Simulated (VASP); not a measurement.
# CdAg (P4/mmm) in VASP: further runs

The runs below take CdAg through single point, with r2SCAN.

Everything below comes from runs of VASP 6.6.1. Logs are shortened: lines on timing, memory, paths and dates and some standing lists are left out, and cuts for length are marked.

## 1. The cell of the first run

It takes space group P4/mmm (No. 123, tetragonal). Conventional cell: a = 3.380 Å, b = 3.380 Å, c = 3.230 Å, α = 90.00°, β = 90.00°, γ = 90.00°. Cd (site symmetry 4/mmm) has 8 Ag at 2.88 Å and 6 Cd at 3.23 to 3.38 Å within 3.8 Å. Within 3.8 Å of Ag (site symmetry 4/mmm) lie 8 Cd at 2.88 Å and 6 Ag at 3.23 to 3.38 Å.

## 2. Single point, r2SCAN (strain +0.015 along x and y, -0.030 along z)

Input file POSCAR:

```
CdAg
1.0
    3.3799500000      0.0000000000      0.0000000000
    0.0000000000      3.3799500000      0.0000000000
    0.0000000000      0.0000000000      3.2301000000
Cd Ag
1 1
Direct
    0.5000000000      0.5000000000      0.5000000000
    0.0000000000      0.0000000000      0.0000000000
```

Input file INCAR.step1:

```
PREC = Accurate ; ENCUT = 520
ISMEAR = 0 ; SIGMA = 0.15
LREAL = False ; LASPH = True
NELM = 60 ; NBANDS = 18
GGA = PE ; ALGO = Normal
EDIFF = 1E-4 ; LWAVE = True
LCHARG = False
```

Input file INCAR.step2:

```
PREC = Accurate ; ENCUT = 520
EDIFF = 1E-7 ; ISMEAR = 0
SIGMA = 0.15 ; LREAL = False
LASPH = True ; NELM = 60
ALGO = Normal ; ISIF = 2
LWAVE = False ; LCHARG = False
METAGGA = R2SCAN ; LMIXTAU = True
NBANDS = 18 ; ISTART = 1
```

Input file KPOINTS:

```
regular mesh
0
Gamma
  14 14 14
```

Potentials or basis: VASP PAW PBE potentials, release 64 (Cd, Ag).

Run with:

```console
> cat potpaw_PBE.64/Cd/POTCAR potpaw_PBE.64/Ag/POTCAR > POTCAR
> cp INCAR.step1 INCAR
> mpirun -np 1 vasp_std > vasp.out
> cp INCAR.step2 INCAR
> mpirun -np 1 vasp_std > vasp.out
```

OUTCAR:

```text
PREC = Accurate
   ENCUT = 520
   EDIFF = 1E-7
   ISMEAR = 0
   LREAL = False
   LASPH = True
   NELM = 60
   ISIF = 2
   METAGGA = R2SCAN
   ISTART = 1

 ion  position               nearest neighbor table
   1  0.500  0.500  0.500-   2 2.88   2 2.88   2 2.88   2 2.88   2 2.88   2 2.88   2 2.88   2 2.88

   2  0.000  0.000  0.000-   1 2.88   1 2.88   1 2.88   1 2.88   1 2.88   1 2.88   1 2.88   1 2.88

  LATTYP: Found a simple tetragonal cell.
 ALAT       =     3.3799500000
 C/A-ratio  =     0.9556650246

  Lattice vectors:

 A1 = (   3.3799500000,   0.0000000000,   0.0000000000)
 A2 = (   0.0000000000,   3.3799500000,   0.0000000000)
 A3 = (   0.0000000000,   0.0000000000,   3.2301000000)

Analysis of symmetry for initial positions (statically):
=====================================================================
 Subroutine PRICEL returns:
 Original cell was already a primitive cell.

 Routine SETGRP: Setting up the symmetry group for a
 simple tetragonal supercell.

 Subroutine GETGRP returns: Found 16 space group operations
 (whereof 16 operations were pure point group operations)
 out of a pool of 16 trial point group operations.

The static configuration has the point symmetry D_4h.

Analysis of symmetry for dynamics (positions and initial velocities):
=====================================================================
 Subroutine PRICEL returns:
 Original cell was already a primitive cell.

 Routine SETGRP: Setting up the symmetry group for a
 simple tetragonal supercell.

 Subroutine GETGRP returns: Found 16 space group operations
 (whereof 16 operations were pure point group operations)
 out of a pool of 16 trial point group operations.

The dynamic configuration has the point symmetry D_4h.

 Subroutine INISYM returns: Found 16 space group operations
 (whereof 16 operations are pure point group operations),
 and found     1 'primitive' translations

----------------------------------------------------------------------------------------

                                     Primitive cell

  volume of cell :      36.9009

  direct lattice vectors                    reciprocal lattice vectors
     3.379950000  0.000000000  0.000000000     0.295862365  0.000000000  0.000000000
     0.000000000  3.379950000  0.000000000     0.000000000  0.295862365  0.000000000
     0.000000000  0.000000000  3.230100000     0.000000000  0.000000000  0.309587938

  length of vectors
     3.379950000  3.379950000  3.230100000     0.295862365  0.295862365  0.309587938

  position of ions in fractional coordinates (direct lattice)
     0.500000000  0.500000000  0.500000000
     0.000000000  0.000000000  0.000000000

  ion indices of the primitive-cell ions
   primitive index   ion index
                 1           1
                 2           2

----------------------------------------------------------------------------------------

 KPOINTS: regular mesh

Automatic generation of k-mesh.
 Grid dimensions read from file:
 generate k-points for:   14   14   14

 Generating k-lattice:

  Cartesian coordinates                     Fractional coordinates (reciprocal lattice)
     0.021133026  0.000000000  0.000000000     0.071428571  0.000000000  0.000000000
     0.000000000  0.021133026  0.000000000     0.000000000  0.071428571  0.000000000
     0.000000000  0.000000000  0.022113424     0.000000000  0.000000000  0.071428571

  Length of vectors
     0.021133026  0.021133026  0.022113424

  Shift w.r.t. Gamma in fractional coordinates (k-lattice)
     0.000000000  0.000000000  0.000000000

 Subroutine IBZKPT returns following result:
 ===========================================

 Found    288 irreducible k-points:

 Following reciprocal coordinates:
            Coordinates               Weight
  0.000000  0.000000  0.000000      1.000000
  0.071429  0.000000  0.000000      4.000000
  0.142857  0.000000  0.000000      4.000000
  0.214286  0.000000  0.000000      4.000000
  0.285714  0.000000  0.000000      4.000000
  0.357143  0.000000  0.000000      4.000000
[... 16 lines left out ...]
  0.285714  0.214286  0.000000      8.000000
  0.357143  0.214286  0.000000      8.000000
 [... further k-points ...]
   k-points           NKPTS =    288   k-points in BZ     NKDIM =    288   number of bands    NBANDS=     18
   number of dos      NEDOS =    301   number of ions     NIONS =      2
   total plane-waves  NPLWV =  18816
   dimension x,y,z NGX =    28 NGY =   28 NGZ =   24
   dimension x,y,z NGXF=    56 NGYF=   56 NGZF=   48
   ions per type =               1   1
   NGX,Y,Z   is equivalent  to a cutoff of  13.77, 13.77, 12.35 a.u.
   NGXF,Y,Z  is equivalent  to a cutoff of  27.54, 27.54, 24.70 a.u.
 SYSTEM =  unknown system
   PREC   = accura    normal or accurate (medium, high low for compatibility)
   ISTART =      1    job   : 0-new  1-cont  2-samecut
   ICHARG =      0    charge: 1-file 2-atom 10-const
   ISPIN  =      1    spin polarized calculation?
   LNONCOLLINEAR =      F non collinear calculations
   LSORBIT =      F    spin-orbit coupling
   LASPH  =      T    aspherical Exc in radial PAW
   ENCUT  =  520.0 eV  38.22 Ry    6.18 a.u.   6.28  6.28  6.01*2*pi/ulx,y,z
   NELM   =     60;   NELMIN=  2; NELMDL=  0     # of ELM steps
   EDIFF  = 0.1E-06   stopping-criterion for ELM
   LREAL  =      F    real-space projection
   EDIFFG = 0.1E-05   stopping-criterion for IOM
   NSW    =      0    number of steps for IOM
   IBRION =     -1    ionic relax: 0-MD 1-quasi-New 2-CG
   NFREE  =      0    steps in history (QN), initial steepest desc. (CG)
   ISIF   =      2    stress and relaxation
   ISYM   =      2    0-nonsym 1-usesym 2-fastsym
   POTIM  = 0.5000    time-step for ionic-motion
   TEBEG  =    0.0;   TEEND  =   0.0 temperature during run
   PSTRESS=    0.0 pullay stress
   NELECT =      23.0000    total number of electrons
   NUPDOWN=      -1.0000    fix difference up-down
   EMIN   =  10.00;   EMAX   =-10.00  energy-range for DOS
   EFERMI =   0.00;   METHOD = LEGACY
   ISMEAR =     0;   SIGMA  =   0.15  broadening in eV -4-tet -1-fermi 0-gaus
   EFERMI_NEDOS =   21; number of points for ismear=-14 and -15
   IALGO  =     38    algorithm
   IMIX   =      4    mixing-type and parameters
     AMIX     =   0.40;   BMIX     =  1.00
     AMIX_MAG =   1.60;   BMIX_MAG =  1.00
  volume/ion in A,a.u.               =      18.45       124.51
  Fermi-wavevector in a.u.,A,eV,Ry     =   1.398423  2.642637 26.607380  1.955587
  Thomas-Fermi vector in A             =   2.521583
   LORBIT       =      0    0 simple, 1 ext, 2 COOP (PROOUT), +10 PAW based schemes
   METAGGA = R2SCAN    functional components
   LHFCALC =     F    Hartree Fock is set to
   AEXX    =    0.0000 exact exchange contribution
   IVDW    =     0    specifies the selected vdW correction
   LEPSILON=     F    determine dielectric tensor
   LRPA    =     F    only Hartree local field effects (RPA)
 non-spin polarized calculation
 Gauss-broadening in eV      SIGMA  =   0.15
  energy-cutoff  :      520.00
  volume of cell :       36.90
 maximum number of plane-waves:      1020
 NGX is ok and might be reduce to    28
   NGX = 13   NGY = 13   NGZ = 13

 number of electron      22.9999985 magnetization

 Free energy of the ion-electron system (eV)
  ---------------------------------------------------
  ext. energy  EPLUGINS =         0.00000000
  ---------------------------------------------------
  free energy    TOTEN  =       -41.57262834 eV

  energy without entropy =      -41.56744479  energy(sigma->0) =      -41.57003656

 E-fermi :   5.8597     XC(G=0): -12.6804

 val. band max:        5.8500296934   @ k =   0.4286   0.2143   0.3571
 cond. band min:       5.8786059801   @ k =   0.5000   0.2143   0.5000
 fundamental gap:      0.0285762866
 Fermi energy:         5.8597479712

 k-point     1 :       0.0000    0.0000    0.0000
  band No.  band energies     occupation
      1      -4.1399      2.00000
      2      -4.0854      2.00000
      3      -3.4275      2.00000
      4      -3.3454      2.00000
      5      -3.3454      2.00000
      6      -3.2770      2.00000
[... 10 lines left out ...]
     17      17.6374      0.00000
     18      23.1838      0.00000

 k-point     2 :       0.0714    0.0000    0.0000
  band No.  band energies     occupation
      1      -4.1276      2.00000
      2      -4.0622      2.00000
      3      -3.4324      2.00000
      4      -3.3507      2.00000
      5      -3.3401      2.00000
      6      -3.1965      2.00000
[... 10 lines left out ...]
     17      17.6496      0.00000
     18      22.8478      0.00000

 k-point     3 :       0.1429    0.0000    0.0000
  band No.  band energies     occupation
      1      -4.0959      2.00000
      2      -3.9957      2.00000
      3      -3.4461      2.00000
      4      -3.3653      2.00000
      5      -3.3250      2.00000
      6      -2.9546      2.00000
[... 10 lines left out ...]
     17      18.6122      0.00000
     18      22.0891      0.00000

 k-point     4 :       0.2143    0.0000    0.0000
  band No.  band energies     occupation
      1      -4.0520      2.00000
      2      -3.8999      2.00000
      3      -3.4657      2.00000
      4      -3.3864      2.00000
      5      -3.3030      2.00000
      6      -2.5549      2.00000
[... 10 lines left out ...]
     17      20.7024      0.00000
     18      21.2231      0.00000

 k-point     5 :       0.2857    0.0000    0.0000
  band No.  band energies     occupation
      1      -4.0030      2.00000
      2      -3.7948      2.00000
      3      -3.4872      2.00000
      4      -3.4096      2.00000
      5      -3.2782      2.00000
      6      -2.0142      2.00000
[... 10 lines left out ...]
     17      20.3661      0.00000
     18      20.4636      0.00000

 k-point     6 :       0.3571    0.0000    0.0000
  band No.  band energies     occupation
      1      -3.9581      2.00000
      2      -3.7006      2.00000
      3      -3.5064      2.00000
      4      -3.4303      2.00000
      5      -3.2555      2.00000
      6      -1.3782      2.00000
[... 10 lines left out ...]
     17      19.0665      0.00000
     18      19.5518      0.00000

 k-point     7 :       0.4286    0.0000    0.0000
  band No.  band energies     occupation
      1      -3.9264      2.00000
      2      -3.6355      2.00000
      3      -3.5196      2.00000
      4      -3.4446      2.00000
      5      -3.2396      2.00000
      6      -0.7742      2.00000
[... 10 lines left out ...]
     17      18.1134      0.00000
     18      18.8324      0.00000

 k-point     8 :       0.5000    0.0000    0.0000
  band No.  band energies     occupation
      1      -3.9149      2.00000
      2      -3.6123      2.00000
      3      -3.5243      2.00000
      4      -3.4497      2.00000
      5      -3.2339      2.00000
      6      -0.4992      2.00000
[... 10 lines left out ...]
     17      17.7828      0.00000
     18      18.1700      0.00000
[... 229 lines left out ...]
     17      19.6516      0.00000
     18      20.4785      0.00000

 k-point    20 :       0.4286    0.1429    0.0000
  band No.  band energies     occupation
      1      -3.9067      2.00000
      2      -3.6565      2.00000
      3      -3.5401      2.00000
      4      -3.4766      2.00000
      5      -3.3117      2.00000
      6      -0.5143      2.00000
[... 10 lines left out ...]
     17      19.1827      0.00000
     18      19.6940      0.00000

 k-point    21 :       0.5000    0.1429    0.0000
  band No.  band energies     occupation
      1      -3.8974      2.00000
      2      -3.6637      2.00000
      3      -3.5177      2.00000
      4      -3.4814      2.00000
      5      -3.3123      2.00000
      6      -0.1945      2.00000
[... 10 lines left out ...]
     17      18.5008      0.00000
     18      19.4552      0.00000

 k-point    22 :       0.2143    0.2143    0.0000
  band No.  band energies     occupation
      1      -3.9787      2.00000
      2      -3.7073      2.00000
      3      -3.6305      2.00000
      4      -3.4475      2.00000
      5      -3.3247      2.00000
      6      -1.8078      2.00000
[... 10 lines left out ...]
     17      20.6196      0.00000
     18      21.5900      0.00000

 k-point    23 :       0.2857    0.2143    0.0000
  band No.  band energies     occupation
      1      -3.9465      2.00000
      2      -3.6974      2.00000
      3      -3.5933      2.00000
      4      -3.4752      2.00000
      5      -3.3454      2.00000
      6      -1.3138      2.00000
[... 10 lines left out ...]
     17      20.8688      0.00000
     18      21.2901      0.00000

 k-point    24 :       0.3571    0.2143    0.0000
  band No.  band energies     occupation
      1      -3.9193      2.00000
      2      -3.7499      2.00000
      3      -3.4970      2.00000
      4      -3.4932      2.00000
      5      -3.3678      2.00000
      6      -0.7983      2.00000
[... 10 lines left out ...]
     17      20.1953      0.00000
     18      20.7473      0.00000

 [... further k-points ...]
[... 5 lines left out ...]
  --------------------------------------------------------------------------------------
  -------------------------------------------------------------------------------------
  Total        0.3533571      0.3533571      0.5154886      0.0000000     -0.0000000      0.0000000
  in kB       15.3422106     15.3422106     22.3817031      0.0000000     -0.0000000      0.0000000
  external PRESSURE =      17.6887081 kB  Pullay stress =       0.0000000 kB

 VOLUME and BASIS-vectors are now :
 -----------------------------------------------------------------------------
  energy-cutoff  :      520.00
  volume of cell :       36.90
      direct lattice vectors                 reciprocal lattice vectors
     3.379950000  0.000000000  0.000000000     0.295862365  0.000000000  0.000000000
     0.000000000  3.379950000  0.000000000     0.000000000  0.295862365  0.000000000
     0.000000000  0.000000000  3.230100000     0.000000000  0.000000000  0.309587938

 POSITION                                       TOTAL-FORCE (eV/Angst)
 -----------------------------------------------------------------------------------
      1.68998      1.68998      1.61505         0.000000      0.000000      0.000000
      0.00000      0.00000      0.00000         0.000000      0.000000      0.000000
 -----------------------------------------------------------------------------------
    total drift:                                0.000000      0.000000      0.000000

  FREE ENERGIE OF THE ION-ELECTRON SYSTEM (eV)
  ---------------------------------------------------
  free  energy   TOTEN  =       -41.5726283406 eV

  energy  without entropy=      -41.5674447878  energy(sigma->0) =      -41.57003656
```

Wall time 3.4 min (1 thread of Intel Xeon 6975P-C (Granite Rapids), shared host); peak memory 0.32 GiB.

What came out:

| Quantity | Value |
| --- | --- |
| Free energy | -41.5726 eV |
| Pressure | 1.8 GPa |
| Band gap on the k mesh | zero (an odd number of electrons rules out a gap without spin polarisation) |

Stress tensor (GPa, compression positive):
```
1.53 0.00 0.00
0.00 1.53 0.00
0.00 0.00 2.24
```

Levels at points of the mesh, in eV from the Fermi level:
```
           k point  band 10  band 11  band 12  band 13  band 14  band 15
(0.00, 0.00, 0.00)    -4.63    -4.63     4.89     4.89     6.25     9.82
(0.50, 0.00, 0.00)    -5.03    -4.79    -3.21    10.27    10.61    11.33
(0.50, 0.50, 0.00)    -4.47    -1.68    -1.68     1.19     1.64    12.63
(0.00, 0.00, 0.50)    -4.86    -4.56    -2.77    10.71    10.71    11.00
(0.50, 0.00, 0.50)    -4.36    -1.48    -1.38     1.63     2.12    11.60
(0.50, 0.50, 0.50)    -4.31     2.72     4.14     4.15     4.35     4.35
```

Caveat: the cell differs from its parent crystal (strain +0.015 along x and y, -0.030 along z); the PAW data sets were made with another functional, which shifts forces and pressure a little.

## 3. Single point, r2SCAN (strain +0.000 along x and y, +0.015 along z)

Input file POSCAR:

```
CdAg
1.0
    3.3300000000      0.0000000000      0.0000000000
    0.0000000000      3.3300000000      0.0000000000
    0.0000000000      0.0000000000      3.3799500000
Cd Ag
1 1
Direct
    0.5000000000      0.5000000000      0.5000000000
    0.0000000000      0.0000000000      0.0000000000
```

Input file INCAR.step1:

```
SYSTEM = CdAg
PREC = Accurate
ENCUT = 520
ISMEAR = 0
SIGMA = 0.15
LREAL = .False.
LASPH = .True.
NELM = 80
NBANDS = 18
GGA = PE
ALGO = Normal
EDIFF = 1E-4
LWAVE = .True.
LCHARG = .False.
```

Input file INCAR.step2:

```
SYSTEM = CdAg
PREC = Accurate
ENCUT = 520
EDIFF = 1E-6
ISMEAR = 0
SIGMA = 0.15
LREAL = .False.
LASPH = .True.
NELM = 80
ALGO = Normal
ISIF = 2
LWAVE = .False.
LCHARG = .False.
METAGGA = R2SCAN
LMIXTAU = .True.
NBANDS = 18
ISTART = 1
```

Input file KPOINTS:

```
Automatic mesh
0
Gamma
  14 14 14
  0 0 0
```

Potentials or basis: VASP PAW PBE potentials, release 64 (Cd, Ag).

Run with:

```console
> cat potpaw_PBE.64/Cd/POTCAR potpaw_PBE.64/Ag/POTCAR > POTCAR
> cp INCAR.step1 INCAR
> mpirun -np 1 vasp_std > vasp.out
> cp INCAR.step2 INCAR
> mpirun -np 1 vasp_std > vasp.out
```

OUTCAR:

```text
SYSTEM = CdAg
   PREC = Accurate
   ENCUT = 520
   EDIFF = 1E-6
   ISMEAR = 0
   LREAL = .False.
   LASPH = .True.
   NELM = 80
   ISIF = 2
   METAGGA = R2SCAN
   ISTART = 1

 ion  position               nearest neighbor table
   1  0.500  0.500  0.500-   2 2.90   2 2.90   2 2.90   2 2.90   2 2.90   2 2.90   2 2.90   2 2.90

   2  0.000  0.000  0.000-   1 2.90   1 2.90   1 2.90   1 2.90   1 2.90   1 2.90   1 2.90   1 2.90

  LATTYP: Found a simple tetragonal cell.
 ALAT       =     3.3300000000
 C/A-ratio  =     1.0150000000

  Lattice vectors:

 A1 = (   3.3300000000,   0.0000000000,   0.0000000000)
[... 674 lines left out ...]
      5      -3.5546      2.00000
      6      -0.7965      2.00000
[... 10 lines left out ...]
     17      19.2287      0.00000
     18      19.5289      0.00000

 [... further k-points ...]
[... 5 lines left out ...]
  --------------------------------------------------------------------------------------
  -------------------------------------------------------------------------------------
  Total        0.0634522      0.0634522      0.0525125      0.0000000      0.0000000      0.0000000
  in kB        2.7124300      2.7124300      2.2447851      0.0000000      0.0000000      0.0000000
  external PRESSURE =       2.5565484 kB  Pullay stress =       0.0000000 kB

 VOLUME and BASIS-vectors are now :
 -----------------------------------------------------------------------------
  energy-cutoff  :      520.00
  volume of cell :       37.48
      direct lattice vectors                 reciprocal lattice vectors
     3.330000000  0.000000000  0.000000000     0.300300300  0.000000000  0.000000000
     0.000000000  3.330000000  0.000000000     0.000000000  0.300300300  0.000000000
     0.000000000  0.000000000  3.379950000     0.000000000  0.000000000  0.295862365

 POSITION                                       TOTAL-FORCE (eV/Angst)
 -----------------------------------------------------------------------------------
      1.66500      1.66500      1.68998         0.000000      0.000000      0.000000
      0.00000      0.00000      0.00000         0.000000      0.000000      0.000000
 -----------------------------------------------------------------------------------
    total drift:                                0.000000      0.000000      0.000000

  FREE ENERGIE OF THE ION-ELECTRON SYSTEM (eV)
  ---------------------------------------------------
  free  energy   TOTEN  =       -41.5786184192 eV

  energy  without entropy=      -41.5735877846  energy(sigma->0) =      -41.57610310
```

It took 4 min on 1 thread of Intel Xeon 6975P-C (Granite Rapids), shared host; peak memory 0.32 GiB.

Results:

```
Free energy            : -41.5786 eV
Pressure               : 0.3 GPa
Band gap on the k mesh : zero (an odd number of electrons rules out a gap without spin polarisation)
```

Caveat: the cell differs from its parent crystal (strain +0.000 along x and y, +0.015 along z); the PAW data sets were made with another functional, which shifts forces and pressure a little.

(Part 1 of 2 ends here.)

The gap in the log of VASP goes by the Fermi energy; the results here count the filled bands.